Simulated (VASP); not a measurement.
# CsGdO3 (Pm-3m) in VASP: a series of runs

The runs below take CsGdO3 through single point, with LDA+U.

Program: VASP 6.6.1. These are calculated values, not measurements. Logs are shortened: lines on timing, memory, paths and dates and some standing lists are left out, and cuts for length are marked.

## 1. Starting point

It takes space group Pm-3m (No. 221, cubic). The conventional cell has a = 4.545 Å, b = 4.545 Å, c = 4.545 Å, α = 90.00°, β = 90.00°, γ = 90.00°. Around Cs (site symmetry m-3m) lie 12 O at 3.21 Å. Gd (site symmetry m-3m) has 6 O at 2.27 Å as nearest neighbours. Around O (site symmetry 4/mmm) lie 2 Gd at 2.27 Å.

The cell comes from a database or a generator and needn't be the stable form of this composition.

## 2. Single point, LDA+U, collinear spin, typed start

INCAR

```
PREC = Accurate
ENCUT = 520
EDIFF = 1E-6
ISMEAR = -1
SIGMA = 0.1
LREAL = F
LASPH = T
NELM = 150
ALGO = Normal
ISIF = 2
LWAVE = F
LCHARG = T
ISPIN = 2
MAGMOM = 0 7 0 0 0
LORBIT = 11
LMAXMIX = 6
LDAU = T
LDAUTYPE = 2
LDAUL = -1 3 -1
LDAUU = 0 6 0
LDAUJ = 0 0 0
LDAUPRINT = 1
GGA = CA
LELF = T
LVHAR = T
NBANDS = 34
```

KPOINTS

```
Automatic mesh
0
Gamma
  5 5 5
```

POSCAR

```
CsGdO3
1.0
    4.5454550000      0.0000000000      0.0000000000
    0.0000000000      4.5454550000      0.0000000000
    0.0000000000      0.0000000000      4.5454550000
Cs Gd O
1 1 3
Direct
    0.0000000000      0.0000000000      0.0000000000
    0.5000000000      0.5000000000      0.5000000000
    0.5000000000      0.5000000000      0.0000000000
    0.5000000000      0.0000000000      0.5000000000
    0.0000000000      0.5000000000      0.5000000000
```

Potentials or basis: VASP PAW PBE potentials, release 64 (Cs_sv, Gd, O).

On the command line:

```
> cat potpaw_PBE.64/Cs_sv/POTCAR potpaw_PBE.64/Gd/POTCAR potpaw_PBE.64/O/POTCAR > POTCAR
> mpirun -np 1 vasp_std > vasp.out
```

OUTCAR:

```text
PREC = Accurate
   ENCUT = 520
   EDIFF = 1E-6
   ISMEAR = -1
   LREAL = F
   LASPH = T
   NELM = 150
   ISIF = 2
   ISPIN = 2
   LORBIT = 11
   GGA = CA

 ion  position               nearest neighbor table
   1  0.000  0.000  0.000-
   2  0.500  0.500  0.500-   3 2.27   4 2.27   5 2.27   3 2.27   4 2.27   5 2.27
   3  0.500  0.500  0.000-   2 2.27   2 2.27
   4  0.500  0.000  0.500-   2 2.27   2 2.27
   5  0.000  0.500  0.500-   2 2.27   2 2.27

  LATTYP: Found a simple cubic cell.
 ALAT       =     4.5454550000

  Lattice vectors:

 A1 = (   4.5454550000,   0.0000000000,   0.0000000000)
 A2 = (   0.0000000000,   4.5454550000,   0.0000000000)
 A3 = (   0.0000000000,   0.0000000000,   4.5454550000)

Analysis of symmetry for initial positions (statically):
=====================================================================
 Subroutine PRICEL returns:
 Original cell was already a primitive cell.

 Routine SETGRP: Setting up the symmetry group for a
 simple cubic supercell.

 Subroutine GETGRP returns: Found 48 space group operations
[... 9 lines left out ...]

 Routine SETGRP: Setting up the symmetry group for a
 simple cubic supercell.

 Subroutine GETGRP returns: Found 48 space group operations
 (whereof 48 operations were pure point group operations)
 out of a pool of 48 trial point group operations.

The dynamic configuration has the point symmetry O_h .

Analysis of structural, dynamic, and magnetic symmetry:
=====================================================================
 Subroutine PRICEL returns:
 Original cell was already a primitive cell.

 Routine SETGRP: Setting up the symmetry group for a
 simple cubic supercell.

 Subroutine GETGRP returns: Found 48 space group operations
 (whereof 48 operations were pure point group operations)
 out of a pool of 48 trial point group operations.

The overall configuration has the point symmetry O_h .

 Subroutine INISYM returns: Found 48 space group operations
[... 5 lines left out ...]
                                     Primitive cell

  volume of cell :      93.9144

  direct lattice vectors                    reciprocal lattice vectors
     4.545455000  0.000000000  0.000000000     0.219999978  0.000000000  0.000000000
     0.000000000  4.545455000  0.000000000     0.000000000  0.219999978  0.000000000
     0.000000000  0.000000000  4.545455000     0.000000000  0.000000000  0.219999978

  length of vectors
     4.545455000  4.545455000  4.545455000     0.219999978  0.219999978  0.219999978

  position of ions in fractional coordinates (direct lattice)
     0.000000000  0.000000000  0.000000000
     0.500000000  0.500000000  0.500000000
     0.500000000  0.500000000  0.000000000
     0.500000000  0.000000000  0.500000000
     0.000000000  0.500000000  0.500000000

[... 115 lines left out ...]
  0.0000  0.0000 -0.0000  0.9861 -0.0000 -0.0000 -0.0000
 -0.0000 -0.0000 -0.0000 -0.0000  0.9891 -0.0000  0.0024
  0.0000  0.0000 -0.0000 -0.0000 -0.0000  0.9910 -0.0000
 -0.0000  0.0000  0.0000 -0.0000  0.0024 -0.0000  0.9879

spin component  2

  0.0144  0.0000  0.0069 -0.0000  0.0000 -0.0000 -0.0000
  0.0000  0.0001 -0.0000  0.0000  0.0000 -0.0000  0.0000
  0.0069 -0.0000  0.0109  0.0000  0.0000  0.0000 -0.0000
 -0.0000  0.0000  0.0000  0.0198  0.0000 -0.0000  0.0000
  0.0000  0.0000  0.0000  0.0000  0.0109  0.0000 -0.0069
 -0.0000 -0.0000  0.0000 -0.0000  0.0000  0.0055  0.0000
 -0.0000  0.0000 -0.0000  0.0000 -0.0069  0.0000  0.0144

 occupancies and eigenvectors

  o =  0.0001  v =  0.0000  0.0000  0.0000  0.0000  0.0000  0.0000  0.0000  0.0000  1.0000  0.0000 -0.0000  0.0000 -0.0000  0.0000      0.0000  0.0000  0.0000  0.0000  0.0000  0.0000  0.0000  0.0000  0.0000  0.0000  0.0000  0.0000  0.0000  0.0000
  o =  0.0055  v =  0.0000  0.0000  0.0000  0.0000  0.0000  0.0000  0.0000  0.0000  0.0000 -0.0000  0.0000 -0.7906 -0.0000 -0.6124      0.0000  0.0000  0.0000  0.0000  0.0000  0.0000  0.0000  0.0000  0.0000  0.0000  0.0000  0.0000  0.0000  0.0000
  o =  0.0055  v =  0.0000  0.0000  0.0000  0.0000  0.0000  0.0000  0.0000 -0.6124  0.0000  0.7906 -0.0000  0.0000 -0.0000 -0.0000      0.0000  0.0000  0.0000  0.0000  0.0000  0.0000  0.0000  0.0000  0.0000  0.0000  0.0000  0.0000  0.0000  0.0000
  o =  0.0055  v =  0.0000  0.0000  0.0000  0.0000  0.0000  0.0000  0.0000  0.0000 -0.0000 -0.0000 -0.0000  0.0000 -1.0000  0.0000      0.0000  0.0000  0.0000  0.0000  0.0000  0.0000  0.0000  0.0000  0.0000  0.0000  0.0000  0.0000  0.0000  0.0000
  o =  0.0198  v =  0.0000  0.0000  0.0000  0.0000  0.0000  0.0000  0.0000  0.0000 -0.0000 -0.0000 -1.0000 -0.0000  0.0000  0.0000      0.0000  0.0000  0.0000  0.0000  0.0000  0.0000  0.0000  0.0000  0.0000  0.0000  0.0000  0.0000  0.0000  0.0000
  o =  0.0198  v =  0.0000  0.0000  0.0000  0.0000  0.0000  0.0000  0.0000 -0.7906  0.0000 -0.6124  0.0000 -0.0000  0.0000  0.0000      0.0000  0.0000  0.0000  0.0000  0.0000  0.0000  0.0000  0.0000  0.0000  0.0000  0.0000  0.0000  0.0000  0.0000
  o =  0.0198  v =  0.0000  0.0000  0.0000  0.0000  0.0000  0.0000  0.0000  0.0000  0.0000  0.0000  0.0001 -0.6124  0.0000  0.7906      0.0000  0.0000  0.0000  0.0000  0.0000  0.0000  0.0000  0.0000  0.0000  0.0000  0.0000  0.0000  0.0000  0.0000
  o =  0.9861  v =  0.0000  0.0000 -0.0000 -1.0000  0.0002 -0.0000 -0.0002  0.0000  0.0000  0.0000  0.0000  0.0000  0.0000  0.0000      0.0000  0.0000  0.0000  0.0000  0.0000  0.0000  0.0000  0.0000  0.0000  0.0000  0.0000  0.0000  0.0000  0.0000
  o =  0.9861  v =  0.0000  0.0000  0.0000  0.0003  0.6124 -0.0000 -0.7906  0.0000  0.0000  0.0000  0.0000  0.0000  0.0000  0.0000      0.0000  0.0000  0.0000  0.0000  0.0000  0.0000  0.0000  0.0000  0.0000  0.0000  0.0000  0.0000  0.0000  0.0000
  o =  0.9861  v = -0.7906  0.0000 -0.6124  0.0000 -0.0000  0.0000 -0.0000  0.0000  0.0000  0.0000  0.0000  0.0000  0.0000  0.0000      0.0000  0.0000  0.0000  0.0000  0.0000  0.0000  0.0000  0.0000  0.0000  0.0000  0.0000  0.0000  0.0000  0.0000
  o =  0.9899  v =  0.0000 -1.0000  0.0000 -0.0000  0.0000 -0.0000  0.0000  0.0000  0.0000  0.0000  0.0000  0.0000  0.0000  0.0000      0.0000  0.0000  0.0000  0.0000  0.0000  0.0000  0.0000  0.0000  0.0000  0.0000  0.0000  0.0000  0.0000  0.0000
  o =  0.9910  v =  0.0000  0.0000 -0.0000  0.0000 -0.0001 -1.0000 -0.0001  0.0000  0.0000  0.0000  0.0000  0.0000  0.0000  0.0000      0.0000  0.0000  0.0000  0.0000  0.0000  0.0000  0.0000  0.0000  0.0000  0.0000  0.0000  0.0000  0.0000  0.0000
  o =  0.9910  v =  0.0000 -0.0000  0.0000 -0.0000 -0.7906  0.0001 -0.6124  0.0000  0.0000  0.0000  0.0000  0.0000  0.0000  0.0000      0.0000  0.0000  0.0000  0.0000  0.0000  0.0000  0.0000  0.0000  0.0000  0.0000  0.0000  0.0000  0.0000  0.0000
  o =  0.9910  v =  0.6124  0.0000 -0.7906  0.0000 -0.0000  0.0000 -0.0000  0.0000  0.0000  0.0000  0.0000  0.0000  0.0000  0.0000      0.0000  0.0000  0.0000  0.0000  0.0000  0.0000  0.0000  0.0000  0.0000  0.0000  0.0000  0.0000  0.0000  0.0000

 number of electron      45.0000011 magnetization       5.0030794

 Free energy of the ion-electron system (eV)
  ---------------------------------------------------
  ext. energy  EPLUGINS =         0.00000000
  ---------------------------------------------------
  free energy    TOTEN  =       -38.78625447 eV

  energy without entropy =      -38.63608211  energy(sigma->0) =      -38.71116829

 E-fermi :  -0.0570     XC(G=0): -10.2958

 val. band max:       -0.0579100153   @ k =   0.4000   0.4000   0.2000
 cond. band min:      -0.0556769391   @ k =   0.2000   0.2000   0.2000
 fundamental gap:      0.0022330762
 Fermi energy:        -0.0569511950

 spin component 1

 k-point     1 :       0.0000    0.0000    0.0000
  band No.  band energies     occupation
      1     -41.7007      1.00000
      2     -19.4238      1.00000
      3     -19.4238      1.00000
      4     -19.4238      1.00000
      5     -18.8485      1.00000
      6     -15.0477      1.00000
[... 359 lines left out ...]
     33       8.4136      0.00000
     34      10.3546      0.00000
 Fermi energy:        -0.0569511950

 spin component 2

 k-point     1 :       0.0000    0.0000    0.0000
  band No.  band energies     occupation
      1     -38.8720      1.00000
      2     -18.8786      1.00000
      3     -17.4714      1.00000
      4     -17.4714      1.00000
      5     -17.4714      1.00000
      6     -15.8856      1.00000
[... 359 lines left out ...]
     33       8.6902      0.00000
     34      10.3315      0.00000

------------------------ aborting loop because EDIFF is reached ----------------------------------------

  FORCE on cell =-STRESS in cart. coord.  units (eV):
  Direction    XX          YY          ZZ          XY          YZ          ZX
  --------------------------------------------------------------------------------------
  -------------------------------------------------------------------------------------
  Total       -2.0617113     -2.0617113     -2.0617113      0.0000000      0.0000000     -0.0000000
  in kB      -35.1727523    -35.1727523    -35.1727523      0.0000000      0.0000000     -0.0000000
  external PRESSURE =     -35.1727523 kB  Pullay stress =       0.0000000 kB

 VOLUME and BASIS-vectors are now :
 -----------------------------------------------------------------------------
  energy-cutoff  :      520.00
  volume of cell :       93.91
      direct lattice vectors                 reciprocal lattice vectors
     4.545455000  0.000000000  0.000000000     0.219999978  0.000000000  0.000000000
     0.000000000  4.545455000  0.000000000     0.000000000  0.219999978  0.000000000
     0.000000000  0.000000000  4.545455000     0.000000000  0.000000000  0.219999978

 POSITION                                       TOTAL-FORCE (eV/Angst)
 -----------------------------------------------------------------------------------
      0.00000      0.00000      0.00000         0.000000      0.000000      0.000000
      2.27273      2.27273      2.27273         0.000000      0.000000      0.000000
      2.27273      2.27273      0.00000         0.000000      0.000000      0.000000
      2.27273      0.00000      2.27273         0.000000      0.000000      0.000000
      0.00000      2.27273      2.27273         0.000000      0.000000      0.000000
 -----------------------------------------------------------------------------------
    total drift:                                0.000000      0.000000      0.000000

  FREE ENERGIE OF THE ION-ELECTRON SYSTEM (eV)
  ---------------------------------------------------
  free  energy   TOTEN  =       -38.7862544745 eV

  energy  without entropy=      -38.6360821062  energy(sigma->0) =      -38.71116829

 total charge

# of ion       s       p       d       f       tot
--------------------------------------------------
    1        1.886   4.657   0.048   0.000   6.592
    2        2.034   5.634   0.521   6.988  15.177
    3        1.570   3.278   0.000   0.000   4.848
    4        1.570   3.278   0.000   0.000   4.848
    5        1.570   3.278   0.000   0.000   4.848
--------------------------------------------------
tot          8.630  20.126   0.569   6.988  36.313

 magnetization (x)

# of ion       s       p       d       f       tot
--------------------------------------------------
    1        0.001  -0.019   0.004   0.000  -0.014
    2        0.001  -0.085   0.073   6.841   6.831
    3       -0.008  -0.540   0.000   0.000  -0.548
    4       -0.008  -0.540   0.000   0.000  -0.548
    5       -0.008  -0.540   0.000   0.000  -0.548
--------------------------------------------------
tot         -0.022  -1.725   0.076   6.841   5.171
```

Run time: 2.3 min. Hardware: 1 thread of Intel Xeon 6975P-C (Granite Rapids), shared host; peak memory 0.22 GiB.

What came out:

| Item | Value |
| --- | --- |
| Free energy | -38.7863 eV |
| Pressure | -3.5 GPa |
| Band gap on the k mesh | none (metal or under the smearing width) |
| Net moment | 5.00 μB per cell |
| Site moments | Cs -0.01; Gd +6.83; O -0.55 μB |
| Valence electrons inside the program's atomic spheres | Cs 6.59; Gd 15.18; O 4.85 |

Eigenvalues of the final occupation matrices:
| site | spin | trace | eigenvalues |
| --- | --- | --- | --- |
| site 2 f | 1 | 6.92 | 0.99 0.99 0.99 0.99 0.99 0.99 0.99 |
| site 2 f | 2 | 0.08 | 0.00 0.01 0.01 0.01 0.02 0.02 0.02 |

Caveat: the PAW data sets were made with another functional, which shifts forces and pressure a little; spin-orbit coupling is left out, which moves the levels of the heavy elements; a cell with one magnetic atom can't hold antiferromagnetic order, which such compounds often take. The state reached can hang on the start; a lower one may exist.

## 3. Single point, LDA+U, collinear spin, typed start

INCAR

```
ALGO = Normal
EDIFF = 1E-6
ENCUT = 520
GGA = CA
ISIF = 2
ISMEAR = -1
ISPIN = 2
LASPH = T
LCHARG = F
LDAU = T
LDAUJ = 0 0 0
LDAUL = -1 3 -1
LDAUPRINT = 1
LDAUTYPE = 2
LDAUU = 0 8 0
LMAXMIX = 6
LORBIT = 11
LREAL = F
LWAVE = F
MAGMOM = 0 7 0 0 0
NBANDS = 34
NELM = 150
PREC = Accurate
SIGMA = 0.1
```

KPOINTS

```
k-points
0
Gamma
  5 5 5
```

POSCAR is that of step 2.

Potentials or basis: VASP PAW PBE potentials, release 64 (Cs_sv, Gd, O).

On the command line:

```
> cat potpaw_PBE.64/Cs_sv/POTCAR potpaw_PBE.64/Gd/POTCAR potpaw_PBE.64/O/POTCAR > POTCAR
> mpirun -np 1 vasp_std > vasp.out
```

Wall time 2.5 min (1 thread of Intel Xeon 6975P-C (Granite Rapids), shared host); peak memory 0.22 GiB.

The run converged. Its results:

```
Free energy                                           : -38.6479 eV
Pressure                                              : -3.1 GPa
Band gap on the k mesh                                : none (metal or under the smearing width)
Net moment                                            : 5.00 μB per cell
Site moments                                          : Cs -0.01; Gd +6.86; O -0.56 μB
Valence electrons inside the program's atomic spheres : Cs 6.59; Gd 15.18; O 4.85
```

Levels at points of the mesh, in eV from the Fermi level:
Spin up:
```csv
k point,band 22,band 23,band 24,band 25,band 26,band 27,band 28,band 29
"(0.00, 0.00, 0.00)",-0.19,-0.19,-0.19,0.45,0.45,0.45,5.10,5.10
```
Spin down:
| k point | band 16 | band 17 | band 18 | band 19 | band 20 | band 21 | band 22 | band 23 | band 24 | band 25 |
| --- | --- | --- | --- | --- | --- | --- | --- | --- | --- | --- |
| (0.00, 0.00, 0.00) | -0.97 | -0.97 | -0.58 | -0.58 | -0.58 | 5.65 | 5.65 | 5.65 | 5.74 | 6.31 |

Eigenvalues of the final occupation matrices:
```tsv
site	spin	trace	eigenvalues
site 2 f	1	6.94	0.99 0.99 0.99 0.99 0.99 0.99 0.99
site 2 f	2	0.06	0.00 0.00 0.00 0.00 0.02 0.02 0.02
```

Caveat: the PAW data sets were made with another functional, which shifts forces and pressure a little; spin-orbit coupling is left out, which moves the levels of the heavy elements; a cell with one magnetic atom can't hold antiferromagnetic order, which such compounds often take. The state reached can hang on the start; a lower one may exist.
